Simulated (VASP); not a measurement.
# LaGe3Ru (I4mm) in VASP: further runs, part 2 of 2

VASP 6.6.1. The steps go on from the part before.

## Step 3: Single point, PBEsol

This run uses another cell than the first one, of 19.47 Å³/atom.

The input, INCAR:

```
  PREC = Accurate
  ENCUT = 520
  EDIFF = 1E-7
  ISMEAR = 0
  SIGMA = 0.05
  LREAL = F
  LASPH = T
  NELM = 100
  ALGO = Normal
  ISIF = 2
  LWAVE = F
  LCHARG = F
  GGA = PS
  NBANDS = 42
```

The input, KPOINTS:

```
regular mesh
0
Gamma
  10 10 10
```

The input, POSCAR:

```
LaGe3Ru
1.0
   -2.1966393635      2.1966393635      5.0442446750
    2.1966393635     -2.1966393635      5.0442446750
    2.1966393635      2.1966393635     -5.0442446750
Ge La Ru
3 1 1
Direct
    0.4243693947      0.4243693947      0.0000000000
    0.2596414088      0.7596414088      0.5000000000
    0.7596414088      0.2596414088      0.5000000000
    0.9989543809      0.9989543809      0.0000000000
    0.6583924168      0.6583924168      0.0000000000
```

Potentials or basis: VASP PAW PBE potentials, release 64 (Ge_d, La, Ru_pv).

Started as:

```console
cat potpaw_PBE.64/Ge_d/POTCAR potpaw_PBE.64/La/POTCAR potpaw_PBE.64/Ru_pv/POTCAR > POTCAR
mpirun -np 1 vasp_std > vasp.out
```

OUTCAR:

```text
PREC = Accurate
   ENCUT = 520
   EDIFF = 1E-7
   ISMEAR = 0
   LREAL = F
   LASPH = T
   NELM = 100
   ISIF = 2
   GGA = PS

 ion  position               nearest neighbor table
   1  0.424  0.424  0.000-   5 2.36   2 2.75   3 2.75   3 2.75   2 2.75   4 3.20   4 3.20   4 3.20
                             4 3.20
   2  0.260  0.760  0.500-   5 2.42   5 2.42   1 2.75   1 2.75   4 3.26   4 3.26
   3  0.760  0.260  0.500-   5 2.42   5 2.42   1 2.75   1 2.75   4 3.26   4 3.26
   4  0.999  0.999  0.000-   1 3.20   1 3.20   1 3.20   1 3.20   3 3.26   3 3.26   2 3.26   2 3.26
                             5 3.44   5 3.50   5 3.50   5 3.50   5 3.50
   5  0.658  0.658  0.000-   1 2.36   3 2.42   2 2.42   2 2.42   3 2.42   4 3.44   4 3.50   4 3.50
                             4 3.50   4 3.50

  LATTYP: Found a body centered tetragonal cell.
 ALAT       =     4.3932787270
 C/A-ratio  =     2.2963463001

  Lattice vectors:

 A1 = (  -2.1966393635,   2.1966393635,   5.0442446750)
 A2 = (   2.1966393635,  -2.1966393635,   5.0442446750)
 A3 = (   2.1966393635,   2.1966393635,  -5.0442446750)

Analysis of symmetry for initial positions (statically):
=====================================================================
 Subroutine PRICEL returns:
 Original cell was already a primitive cell.

 Routine SETGRP: Setting up the symmetry group for a
 body centered tetragonal supercell.

 Subroutine GETGRP returns: Found  8 space group operations
 (whereof  8 operations were pure point group operations)
 out of a pool of 16 trial point group operations.

The static configuration has the point symmetry C_4v.

Analysis of symmetry for dynamics (positions and initial velocities):
=====================================================================
 Subroutine PRICEL returns:
 Original cell was already a primitive cell.

 Routine SETGRP: Setting up the symmetry group for a
 body centered tetragonal supercell.

 Subroutine GETGRP returns: Found  8 space group operations
[... 125 lines left out ...]
   EFERMI_NEDOS =   21; number of points for ismear=-14 and -15
   IALGO  =     38    algorithm
   IMIX   =      4    mixing-type and parameters
     AMIX     =   0.40;   BMIX     =  1.00
     AMIX_MAG =   1.60;   BMIX_MAG =  1.00
  volume/ion in A,a.u.               =      19.47       131.40
  Fermi-wavevector in a.u.,A,eV,Ry     =   1.445357  2.731329 28.423355  2.089058
  Thomas-Fermi vector in A             =   2.563548
   LORBIT       =      0    0 simple, 1 ext, 2 COOP (PROOUT), +10 PAW based schemes
   GGA     = PS    functional components
   LHFCALC =     F    Hartree Fock is set to
   AEXX    =    0.0000 exact exchange contribution
   IVDW    =     0    specifies the selected vdW correction
   LEPSILON=     F    determine dielectric tensor
   LRPA    =     F    only Hartree local field effects (RPA)
 non-spin polarized calculation
 Gauss-broadening in eV      SIGMA  =   0.05
  energy-cutoff  :      520.00
  volume of cell :       97.36
 maximum number of plane-waves:      2650
 NGX is ok and might be reduce to    48
   NGX = 23   NGY = 23   NGZ = 23

 number of electron      66.9999996 magnetization

 Free energy of the ion-electron system (eV)
  ---------------------------------------------------
  ext. energy  EPLUGINS =         0.00000000
  ---------------------------------------------------
  free energy    TOTEN  =       -33.66038648 eV

  energy without entropy =      -33.65733456  energy(sigma->0) =      -33.65886052

 E-fermi :   8.4771     XC(G=0): -11.6466

 val. band max:        8.4598903902   @ k =  -0.1000   0.4000   0.1000
 cond. band min:       8.4815451011   @ k =  -0.1000   0.2000   0.1000
 fundamental gap:      0.0216547109
 Fermi energy:         8.4770862294

 k-point     1 :       0.0000    0.0000    0.0000
  band No.  band energies     occupation
      1     -33.6521      2.00000
      2     -33.6492      2.00000
      3     -33.6492      2.00000
      4     -23.8886      2.00000
      5     -15.8233      2.00000
      6     -15.8062      2.00000
[... 1069 lines left out ...]
     41      11.0213      0.00000
     42      11.2204      0.00000

 [... further k-points ...]
[... 5 lines left out ...]
  --------------------------------------------------------------------------------------
  -------------------------------------------------------------------------------------
  Total        0.0386378      0.0386378      0.0279782      0.0000000      0.0000000      0.0000000
  in kB        0.6358416      0.6358416      0.4604226      0.0000000      0.0000000      0.0000000
  external PRESSURE =       0.5773686 kB  Pullay stress =       0.0000000 kB

 VOLUME and BASIS-vectors are now :
 -----------------------------------------------------------------------------
  energy-cutoff  :      520.00
  volume of cell :       97.36
      direct lattice vectors                 reciprocal lattice vectors
    -2.196639364  2.196639364  5.044244675     0.000000000  0.227620432  0.099122868
     2.196639364 -2.196639364  5.044244675     0.227620432  0.000000000  0.099122868
     2.196639364  2.196639364 -5.044244675     0.227620432  0.227620432  0.000000000

 POSITION                                       TOTAL-FORCE (eV/Angst)
 -----------------------------------------------------------------------------------
      0.00000      0.00000      4.28125        -0.000000     -0.000000      0.002732
      2.19664      0.00000      2.61939        -0.000000     -0.000000      0.001278
      0.00000      2.19664      2.61939         0.000000      0.000000      0.001278
      0.00000      0.00000     10.07794         0.000000      0.000000      0.000133
      0.00000      0.00000      6.64218         0.000000      0.000000     -0.005421
 -----------------------------------------------------------------------------------
    total drift:                                0.000002      0.000002     -0.000622

  FREE ENERGIE OF THE ION-ELECTRON SYSTEM (eV)
  ---------------------------------------------------
  free  energy   TOTEN  =       -33.6603864772 eV

  energy  without entropy=      -33.6573345640  energy(sigma->0) =      -33.65886052
```

OSZICAR:

```text
N       E                     dE             d eps       ncg     rms          rms(c)
DAV:   1     0.758887050639E+03    0.75889E+03   -0.29399E+04  9994   0.385E+03
DAV:   2     0.131666092087E+03   -0.62722E+03   -0.58347E+03  8632   0.842E+02
DAV:   3    -0.147358083157E+02   -0.14640E+03   -0.13860E+03  8794   0.256E+02
DAV:   4    -0.333335533708E+02   -0.18598E+02   -0.17366E+02 13172   0.870E+01
DAV:   5    -0.344331382601E+02   -0.10996E+01   -0.10885E+01 14076   0.222E+01    0.133E+01
DAV:   6    -0.341639766389E+02    0.26916E+00   -0.74484E+00 12458   0.149E+01    0.474E+00
DAV:   7    -0.337688827755E+02    0.39509E+00   -0.39775E+00 11600   0.119E+01    0.493E+00
DAV:   8    -0.336625570226E+02    0.10633E+00   -0.70581E-01 12110   0.772E+00    0.705E-01
DAV:   9    -0.336615002363E+02    0.10568E-02   -0.14717E-01 12328   0.385E+00    0.443E-01
DAV:  10    -0.336597893138E+02    0.17109E-02   -0.21584E-02 13210   0.190E+00    0.152E-01
DAV:  11    -0.336602208778E+02   -0.43156E-03   -0.47548E-03 13680   0.804E-01    0.602E-02
DAV:  12    -0.336603285599E+02   -0.10768E-03   -0.71128E-04 14036   0.598E-01    0.386E-02
DAV:  13    -0.336603891732E+02   -0.60613E-04   -0.34701E-04 13784   0.137E-01    0.270E-02
DAV:  14    -0.336603843430E+02    0.48302E-05   -0.69266E-05 14896   0.543E-02    0.102E-02
DAV:  15    -0.336603870983E+02   -0.27553E-05   -0.29460E-05 13502   0.850E-02    0.523E-03
DAV:  16    -0.336603866589E+02    0.43936E-06   -0.34290E-06 14336   0.152E-02    0.204E-03
DAV:  17    -0.336603864766E+02    0.18232E-06   -0.94670E-07 11996   0.140E-02    0.535E-04
DAV:  18    -0.336603864772E+02   -0.57298E-09   -0.75470E-08  7128   0.472E-03
   1 F= -.33660386E+02 E0= -.33658861E+02  d E =-.305191E-02
```

It took 24 min on 1 thread of Oxide Virtual Turin-like, shared host; peak memory 0.6 GiB.

What came out:

```
Free energy            : -33.6604 eV
Pressure               : 0.1 GPa
Largest force          : 0.005 eV/Å
Band gap on the k mesh : zero (an odd number of electrons rules out a gap without spin polarisation)
```

Forces in eV/Å, atoms in the order of the input:
```
Ge   0.000  0.000  0.003
Ge   0.000  0.000  0.001
Ge   0.000  0.000  0.001
La   0.000  0.000  0.000
Ru   0.000  0.000 -0.005
```

Levels at points of the mesh, in eV from the Fermi level:
```
           k point  band 32  band 33  band 34  band 35  band 36  band 37
(0.00, 0.00, 0.00)    -0.73    -0.73     0.42     0.42     1.78     1.86
(0.50, 0.00, 0.00)    -1.42    -0.89     0.04     0.85     1.77     2.30
(0.50, 0.50, 0.00)    -1.91    -1.01    -0.83     2.08     2.12     2.29
(0.50, 0.50, 0.50)    -1.51     0.27     1.15     1.15     1.25     1.79
```

Caveat: the PAW data sets were made with another functional, which shifts forces and pressure a little; spin-orbit coupling is left out, which moves the levels of the heavy elements.

The gap in the log of VASP goes by the Fermi energy; the results here count the filled bands.